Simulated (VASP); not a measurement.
# RbCaH3 (Pm-3m) in VASP: notebook, part 2 of 3

VASP 6.6.1. The steps go on from the part before.

**3. Single point, r2SCAN**

This run uses another cell than the first one, of 17.88 Å³/atom, 1.032 times its volume.

POSCAR

```
RbCaH3
1.0
    4.4714429695      0.0000000000      0.0000000000
    0.0000000000      4.4714429695      0.0000000000
    0.0000000000      0.0000000000      4.4714429695
Rb Ca H
1 1 3
Direct
    0.0000000000      0.0000000000      0.0000000000
    0.5000000000      0.5000000000      0.5000000000
    0.0000000000      0.5000000000      0.5000000000
    0.5000000000      0.0000000000      0.5000000000
    0.5000000000      0.5000000000      0.0000000000
```

INCAR.step1

```
  PREC = Accurate
  ENCUT = 520
  ISMEAR = 0
  SIGMA = 0.02
  LREAL = F
  LASPH = T
  NELM = 100
  NBANDS = 19
  GGA = PE
  ALGO = Normal
  EDIFF = 1E-4
  LWAVE = T
  LCHARG = F
```

INCAR.step2

```
  PREC = Accurate
  ENCUT = 520
  EDIFF = 1E-6
  ISMEAR = 0
  SIGMA = 0.02
  LREAL = F
  LASPH = T
  NELM = 100
  ALGO = Normal
  ISIF = 2
  LWAVE = F
  LCHARG = F
  METAGGA = R2SCAN
  LMIXTAU = T
  NBANDS = 19
  ISTART = 1
```

KPOINTS

```
regular mesh
0
Gamma
  6 6 6
```

Potentials or basis: VASP PAW PBE potentials, release 64 (Rb_sv, Ca_sv, H).

Started as:

```bash
> cat potpaw_PBE.64/Rb_sv/POTCAR potpaw_PBE.64/Ca_sv/POTCAR potpaw_PBE.64/H/POTCAR > POTCAR
> cp INCAR.step1 INCAR
> mpirun -np 1 vasp_std > vasp.out
> cp INCAR.step2 INCAR
> mpirun -np 1 vasp_std > vasp.out
```

OUTCAR:

```text
PREC = Accurate
   ENCUT = 520
   EDIFF = 1E-6
   ISMEAR = 0
   LREAL = F
   LASPH = T
   NELM = 100
   ISIF = 2
   METAGGA = R2SCAN
   ISTART = 1

 ion  position               nearest neighbor table
   1  0.000  0.000  0.000-   3 3.16   4 3.16   5 3.16   3 3.16   4 3.16   3 3.16   5 3.16   3 3.16
                             4 3.16   5 3.16   4 3.16   5 3.16   2 3.87   2 3.87   2 3.87   2 3.87
   2  0.500  0.500  0.500-   1 3.87   1 3.87   1 3.87   1 3.87   1 3.87   1 3.87   1 3.87   1 3.87

[... 642 lines left out ...]
  -------------------------------------------------------------------------------------
  Total        0.4862254      0.4862254      0.4862254     -0.0000000      0.0000000      0.0000000
  in kB        8.7137516      8.7137516      8.7137516     -0.0000000      0.0000000      0.0000000
  external PRESSURE =       8.7137516 kB  Pullay stress =       0.0000000 kB

 VOLUME and BASIS-vectors are now :
 -----------------------------------------------------------------------------
  energy-cutoff  :      520.00
  volume of cell :       89.40
      direct lattice vectors                 reciprocal lattice vectors
     4.471442969  0.000000000  0.000000000     0.223641452  0.000000000  0.000000000
     0.000000000  4.471442969  0.000000000     0.000000000  0.223641452  0.000000000
     0.000000000  0.000000000  4.471442969     0.000000000  0.000000000  0.223641452

 POSITION                                       TOTAL-FORCE (eV/Angst)
 -----------------------------------------------------------------------------------
      0.00000      0.00000      0.00000         0.000000      0.000000      0.000000
      2.23572      2.23572      2.23572         0.000000      0.000000      0.000000
      0.00000      2.23572      2.23572         0.000000      0.000000      0.000000
      2.23572      0.00000      2.23572         0.000000      0.000000      0.000000
      2.23572      2.23572      0.00000         0.000000      0.000000      0.000000
 -----------------------------------------------------------------------------------
    total drift:                                0.000000      0.000000      0.000000

  FREE ENERGIE OF THE ION-ELECTRON SYSTEM (eV)
  ---------------------------------------------------
  free  energy   TOTEN  =       -33.7803290632 eV

  energy  without entropy=      -33.7803290632  energy(sigma->0) =      -33.78032906
```

OSZICAR.step1:

```text
N       E                     dE             d eps       ncg     rms          rms(c)
DAV:   1     0.141665512516E+03    0.14167E+03   -0.10333E+04   760   0.104E+03
DAV:   2    -0.737034694482E+01   -0.14904E+03   -0.14670E+03   889   0.258E+02
DAV:   3    -0.162370114858E+02   -0.88667E+01   -0.88354E+01  1361   0.543E+01
DAV:   4    -0.165036388046E+02   -0.26663E+00   -0.26640E+00  1014   0.734E+00
DAV:   5    -0.165108395993E+02   -0.72008E-02   -0.72005E-02  1162   0.888E-01    0.694E+00
DAV:   6    -0.152856847869E+02    0.12252E+01   -0.10272E+00   855   0.388E+00    0.371E+00
DAV:   7    -0.149021668544E+02    0.38352E+00   -0.14171E+00   891   0.433E+00    0.127E+00
DAV:   8    -0.149189172484E+02   -0.16750E-01   -0.13189E-01   992   0.178E+00    0.353E-01
DAV:   9    -0.149147361669E+02    0.41811E-02   -0.91646E-03   942   0.464E-01    0.100E-01
DAV:  10    -0.149146524411E+02    0.83726E-04   -0.27258E-03  1018   0.278E-01    0.442E-02
DAV:  11    -0.149146617870E+02   -0.93459E-05   -0.20642E-04   725   0.724E-02
   1 F= -.14914662E+02 E0= -.14914662E+02  d E =-.542908E-62
```

Wall time 48 s (1 thread of Intel Xeon 6975P-C (Granite Rapids), shared host); peak memory 0.23 GiB.

Results:

```yaml
Free_energy: -33.7803 eV
Pressure: 0.9 GPa
Band_gap_on_the_k_mesh: 3.74 eV, direct
```

Levels at points of the mesh, in eV from the valence-band top:
```csv
k point,band 9,band 10,band 11,band 12,band 13,band 14
"(0.00, 0.00, 0.00)",-2.79,-0.44,-0.44,6.96,6.96,6.96
"(0.50, 0.00, 0.00)",-1.51,-0.67,-0.20,6.40,6.40,6.47
"(0.50, 0.50, 0.00)",-1.19,0.00,0.00,3.74,5.72,5.72
"(0.50, 0.50, 0.50)",-0.22,-0.22,-0.22,5.08,5.08,5.08
```

Caveat: the PAW data sets were made with another functional, which shifts forces and pressure a little.

**4. Single point, r2SCAN**

This run uses another cell than the first one, of 18.43 Å³/atom, 1.064 times its volume.

POSCAR: that of step 3 with these lines changed.

```diff
@@ -2,5 +2,5 @@
 1.0
-    4.4714429695      0.0000000000      0.0000000000
-    0.0000000000      4.4714429695      0.0000000000
-    0.0000000000      0.0000000000      4.4714429695
+    4.5170730901      0.0000000000      0.0000000000
+    0.0000000000      4.5170730901      0.0000000000
+    0.0000000000      0.0000000000      4.5170730901
 Rb Ca H
```

INCAR.step1

```
ALGO = Normal ; EDIFF = 1E-4
ENCUT = 520 ; GGA = PE
ISMEAR = 0 ; LASPH = T
LCHARG = F ; LREAL = F
LWAVE = T ; NBANDS = 19
NELM = 60 ; PREC = Accurate
SIGMA = 0.02
```

INCAR.step2

```
ALGO = Normal ; EDIFF = 1E-6
ENCUT = 520 ; ISIF = 2
ISMEAR = 0 ; ISTART = 1
LASPH = T ; LCHARG = F
LMIXTAU = T ; LREAL = F
LWAVE = F ; METAGGA = R2SCAN
NBANDS = 19 ; NELM = 60
PREC = Accurate ; SIGMA = 0.02
```

KPOINTS

```
k-points
0
Gamma
  6 6 6
```

Started as:

```bash
> cat potpaw_PBE.64/Rb_sv/POTCAR potpaw_PBE.64/Ca_sv/POTCAR potpaw_PBE.64/H/POTCAR > POTCAR
> cp INCAR.step1 INCAR
> mpirun -np 1 vasp_std > vasp.out
> cp INCAR.step2 INCAR
> mpirun -np 1 vasp_std > vasp.out
```

Run time: 48 s. Hardware: 1 thread of Intel Xeon 6975P-C (Granite Rapids), shared host; peak memory 0.23 GiB.

It converged, with:

```yaml
Free_energy: -33.7893 eV
Pressure: 0.0 GPa
Band_gap_on_the_k_mesh: 3.77 eV, direct
```

Levels at points of the mesh, in eV from the valence-band top:
```
           k point  band 8  band 9  band 10  band 11  band 12  band 13  band 14  band 15
(0.00, 0.00, 0.00)   -9.61   -2.71    -0.37    -0.37     6.91     6.91     6.91     8.19
(0.50, 0.00, 0.00)   -9.60   -1.47    -0.64    -0.15     6.36     6.36     6.49     6.96
(0.50, 0.50, 0.00)   -9.58   -1.12     0.00     0.00     3.77     5.72     5.72     6.56
(0.50, 0.50, 0.50)   -9.73   -0.20    -0.20    -0.20     5.05     5.05     5.05     6.66
```

Caveat: the PAW data sets were made with another functional, which shifts forces and pressure a little. r2SCAN opens gaps a little over a GGA but as a rule still falls short of measured ones.

**5. Single point, r2SCAN**

This run uses another cell than the first one, of 18.43 Å³/atom, 1.064 times its volume.

POSCAR is that of step 4.

INCAR.step1

```
SYSTEM = RbCaH3
ALGO = Normal ; EDIFF = 1E-4
ENCUT = 520 ; GGA = PE
ISMEAR = 0 ; LASPH = .True.
LCHARG = .False. ; LREAL = .False.
LWAVE = .True. ; NBANDS = 19
NELM = 80 ; PREC = Accurate
SIGMA = 0.02
```

INCAR.step2

```
SYSTEM = RbCaH3
ALGO = Normal ; EDIFF = 1E-7
ENCUT = 520 ; ISIF = 2
ISMEAR = 0 ; ISTART = 1
LASPH = .True. ; LCHARG = .False.
LMIXTAU = .True. ; LREAL = .False.
LWAVE = .False. ; METAGGA = R2SCAN
NBANDS = 19 ; NELM = 80
PREC = Accurate ; SIGMA = 0.02
```

KPOINTS

```
k-points
0
Gamma
  6 6 6
  0 0 0
```

Potentials or basis: VASP PAW PBE potentials, release 64 (Rb_sv, Ca_sv, H).

Started as:

```bash
> cat potpaw_PBE.64/Rb_sv/POTCAR potpaw_PBE.64/Ca_sv/POTCAR potpaw_PBE.64/H/POTCAR > POTCAR
> cp INCAR.step1 INCAR
> mpirun -np 1 vasp_std > vasp.out
> cp INCAR.step2 INCAR
> mpirun -np 1 vasp_std > vasp.out
```

OUTCAR:

```text
SYSTEM = RbCaH3
   EDIFF = 1E-7
   ENCUT = 520
   ISIF = 2
   ISMEAR = 0
   ISTART = 1
   LASPH = .True.
   LREAL = .False.
   METAGGA = R2SCAN
   NELM = 80
   PREC = Accurate

 ion  position               nearest neighbor table
   1  0.000  0.000  0.000-   3 3.19   4 3.19   5 3.19   3 3.19   4 3.19   3 3.19   5 3.19   3 3.19
                             4 3.19   5 3.19   4 3.19   5 3.19   2 3.91   2 3.91   2 3.91   2 3.91
   2  0.500  0.500  0.500-   1 3.91   1 3.91   1 3.91   1 3.91   1 3.91   1 3.91   1 3.91   1 3.91

   3  0.000  0.500  0.500-   1 3.19   1 3.19   1 3.19   1 3.19
   4  0.500  0.000  0.500-   1 3.19   1 3.19   1 3.19   1 3.19
   5  0.500  0.500  0.000-   1 3.19   1 3.19   1 3.19   1 3.19

  LATTYP: Found a simple cubic cell.
 ALAT       =     4.5170730901

  Lattice vectors:

 A1 = (   4.5170730901,   0.0000000000,   0.0000000000)
 A2 = (   0.0000000000,   4.5170730901,   0.0000000000)
 A3 = (   0.0000000000,   0.0000000000,   4.5170730901)

Analysis of symmetry for initial positions (statically):
=====================================================================
 Subroutine PRICEL returns:
 Original cell was already a primitive cell.

 Routine SETGRP: Setting up the symmetry group for a
 simple cubic supercell.

 Subroutine GETGRP returns: Found 48 space group operations
 (whereof 48 operations were pure point group operations)
 out of a pool of 48 trial point group operations.

The static configuration has the point symmetry O_h .

Analysis of symmetry for dynamics (positions and initial velocities):
=====================================================================
 Subroutine PRICEL returns:
 Original cell was already a primitive cell.

 Routine SETGRP: Setting up the symmetry group for a
 simple cubic supercell.

 Subroutine GETGRP returns: Found 48 space group operations
 (whereof 48 operations were pure point group operations)
 out of a pool of 48 trial point group operations.

The dynamic configuration has the point symmetry O_h .

 Subroutine INISYM returns: Found 48 space group operations
 (whereof 48 operations are pure point group operations),
 and found     1 'primitive' translations

----------------------------------------------------------------------------------------

                                     Primitive cell

  volume of cell :      92.1661

  direct lattice vectors                    reciprocal lattice vectors
     4.517073090  0.000000000  0.000000000     0.221382293  0.000000000  0.000000000
     0.000000000  4.517073090  0.000000000     0.000000000  0.221382293  0.000000000
     0.000000000  0.000000000  4.517073090     0.000000000  0.000000000  0.221382293

  length of vectors
     4.517073090  4.517073090  4.517073090     0.221382293  0.221382293  0.221382293

  position of ions in fractional coordinates (direct lattice)
     0.000000000  0.000000000  0.000000000
     0.500000000  0.500000000  0.500000000
     0.000000000  0.500000000  0.500000000
     0.500000000  0.000000000  0.500000000
     0.500000000  0.500000000  0.000000000
[... 31 lines left out ...]
 ===========================================

 Found     20 irreducible k-points:

 Following reciprocal coordinates:
            Coordinates               Weight
  0.000000  0.000000  0.000000      1.000000
  0.166667  0.000000  0.000000      6.000000
  0.333333  0.000000  0.000000      6.000000
  0.500000  0.000000  0.000000      3.000000
  0.166667  0.166667  0.000000     12.000000
  0.333333  0.166667  0.000000     24.000000
[... 12 lines left out ...]
  0.500000  0.500000  0.333333      6.000000
  0.500000  0.500000  0.500000      1.000000
   k-points           NKPTS =     20   k-points in BZ     NKDIM =     20   number of bands    NBANDS=     19
   number of dos      NEDOS =    301   number of ions     NIONS =      5
   total plane-waves  NPLWV =  46656
   dimension x,y,z NGX =    36 NGY =   36 NGZ =   36
   dimension x,y,z NGXF=    72 NGYF=   72 NGZF=   72
   ions per type =               1   1   3
   NGX,Y,Z   is equivalent  to a cutoff of  13.25, 13.25, 13.25 a.u.
   NGXF,Y,Z  is equivalent  to a cutoff of  26.50, 26.50, 26.50 a.u.
 SYSTEM =  RbCaH3
   PREC   = accura    normal or accurate (medium, high low for compatibility)
   ISTART =      1    job   : 0-new  1-cont  2-samecut
   ICHARG =      0    charge: 1-file 2-atom 10-const
   ISPIN  =      1    spin polarized calculation?
   LNONCOLLINEAR =      F non collinear calculations
   LSORBIT =      F    spin-orbit coupling
   LASPH  =      T    aspherical Exc in radial PAW
   ENCUT  =  520.0 eV  38.22 Ry    6.18 a.u.   8.40  8.40  8.40*2*pi/ulx,y,z
   NELM   =     80;   NELMIN=  2; NELMDL=  0     # of ELM steps
   EDIFF  = 0.1E-06   stopping-criterion for ELM
   LREAL  =      F    real-space projection
   EDIFFG = 0.1E-05   stopping-criterion for IOM
   NSW    =      0    number of steps for IOM
   IBRION =     -1    ionic relax: 0-MD 1-quasi-New 2-CG
   NFREE  =      0    steps in history (QN), initial steepest desc. (CG)
   ISIF   =      2    stress and relaxation
   ISYM   =      2    0-nonsym 1-usesym 2-fastsym
   POTIM  = 0.5000    time-step for ionic-motion
   TEBEG  =    0.0;   TEEND  =   0.0 temperature during run
   PSTRESS=    0.0 pullay stress
   NELECT =      22.0000    total number of electrons
   NUPDOWN=      -1.0000    fix difference up-down
   EMIN   =  10.00;   EMAX   =-10.00  energy-range for DOS
   EFERMI =   0.00;   METHOD = LEGACY
   ISMEAR =     0;   SIGMA  =   0.02  broadening in eV -4-tet -1-fermi 0-gaus
   EFERMI_NEDOS =   21; number of points for ismear=-14 and -15
   IALGO  =     38    algorithm
   IMIX   =      4    mixing-type and parameters
     AMIX     =   0.40;   BMIX     =  1.00
     AMIX_MAG =   1.60;   BMIX_MAG =  1.00
  volume/ion in A,a.u.               =      18.43       124.39
  Fermi-wavevector in a.u.,A,eV,Ry     =   1.015528  1.919070 14.031652  1.031297
  Thomas-Fermi vector in A             =   2.148819
   LORBIT       =      0    0 simple, 1 ext, 2 COOP (PROOUT), +10 PAW based schemes
   METAGGA = R2SCAN    functional components
   LHFCALC =     F    Hartree Fock is set to
   AEXX    =    0.0000 exact exchange contribution
   IVDW    =     0    specifies the selected vdW correction
   LEPSILON=     F    determine dielectric tensor
   LRPA    =     F    only Hartree local field effects (RPA)
 non-spin polarized calculation
 Gauss-broadening in eV      SIGMA  =   0.02
  energy-cutoff  :      520.00
  volume of cell :       92.17
 maximum number of plane-waves:      2517
 NGX is ok and might be reduce to    36
   NGX = 17   NGY = 17   NGZ = 17

 number of electron      21.9999999 magnetization

 Free energy of the ion-electron system (eV)
  ---------------------------------------------------
  ext. energy  EPLUGINS =         0.00000000
  ---------------------------------------------------
  free energy    TOTEN  =       -33.78926003 eV

  energy without entropy =      -33.78926003  energy(sigma->0) =      -33.78926003

 E-fermi :  -1.3986     XC(G=0):  -8.1765

 val. band max:       -1.5045433321   @ k =   0.5000   0.5000   0.0000
 cond. band min:       2.2612923395   @ k =   0.5000   0.5000   0.0000
 fundamental gap:      3.7658356716
 Fermi energy:        -1.3985846516

 k-point     1 :       0.0000    0.0000    0.0000
  band No.  band energies     occupation
      1     -41.3921      2.00000
      2     -27.6041      2.00000
      3     -21.5289      2.00000
      4     -21.5289      2.00000
      5     -21.5289      2.00000
      6     -11.1150      2.00000
[... 417 lines left out ...]
      6     -11.2371      2.00000
[... 11 lines left out ...]
     18       8.9423      0.00000
     19       8.9617      0.00000

------------------------ aborting loop because EDIFF is reached ----------------------------------------

  FORCE on cell =-STRESS in cart. coord.  units (eV):
  Direction    XX          YY          ZZ          XY          YZ          ZX
  --------------------------------------------------------------------------------------
  -------------------------------------------------------------------------------------
  Total        0.0172959      0.0172959      0.0172959      0.0000000     -0.0000000      0.0000000
  in kB        0.3006640      0.3006640      0.3006640      0.0000000     -0.0000000      0.0000000
  external PRESSURE =       0.3006640 kB  Pullay stress =       0.0000000 kB

 VOLUME and BASIS-vectors are now :
 -----------------------------------------------------------------------------
  energy-cutoff  :      520.00
  volume of cell :       92.17
      direct lattice vectors                 reciprocal lattice vectors
     4.517073090  0.000000000  0.000000000     0.221382293  0.000000000  0.000000000
     0.000000000  4.517073090  0.000000000     0.000000000  0.221382293  0.000000000
     0.000000000  0.000000000  4.517073090     0.000000000  0.000000000  0.221382293

 POSITION                                       TOTAL-FORCE (eV/Angst)
 -----------------------------------------------------------------------------------
      0.00000      0.00000      0.00000         0.000000      0.000000      0.000000
      2.25854      2.25854      2.25854         0.000000      0.000000      0.000000
      0.00000      2.25854      2.25854         0.000000      0.000000      0.000000
      2.25854      0.00000      2.25854         0.000000      0.000000      0.000000
      2.25854      2.25854      0.00000         0.000000      0.000000      0.000000
 -----------------------------------------------------------------------------------
    total drift:                                0.000000      0.000000      0.000000

  FREE ENERGIE OF THE ION-ELECTRON SYSTEM (eV)
  ---------------------------------------------------
  free  energy   TOTEN  =       -33.7892600283 eV

  energy  without entropy=      -33.7892600283  energy(sigma->0) =      -33.78926003
```

Run time: 56 s. Hardware: 1 thread of Intel Xeon 6975P-C (Granite Rapids), shared host; peak memory 0.23 GiB.

Results:

```yaml
Free_energy: -33.7893 eV
Pressure: 0.0 GPa
Band_gap_on_the_k_mesh: 3.77 eV, direct
```

Levels at points of the mesh, in eV from the valence-band top:
```
           k point  band 9  band 10  band 11  band 12  band 13  band 14
(0.00, 0.00, 0.00)   -2.71    -0.37    -0.37     6.91     6.91     6.91
(0.50, 0.00, 0.00)   -1.47    -0.64    -0.15     6.36     6.36     6.49
(0.50, 0.50, 0.00)   -1.12     0.00     0.00     3.77     5.72     5.72
(0.50, 0.50, 0.50)   -0.20    -0.20    -0.20     5.05     5.05     5.05
```

Caveat: the PAW data sets were made with another functional, which shifts forces and pressure a little. r2SCAN opens gaps a little over a GGA but as a rule still falls short of measured ones.

(Continued in part 3 of 3.)
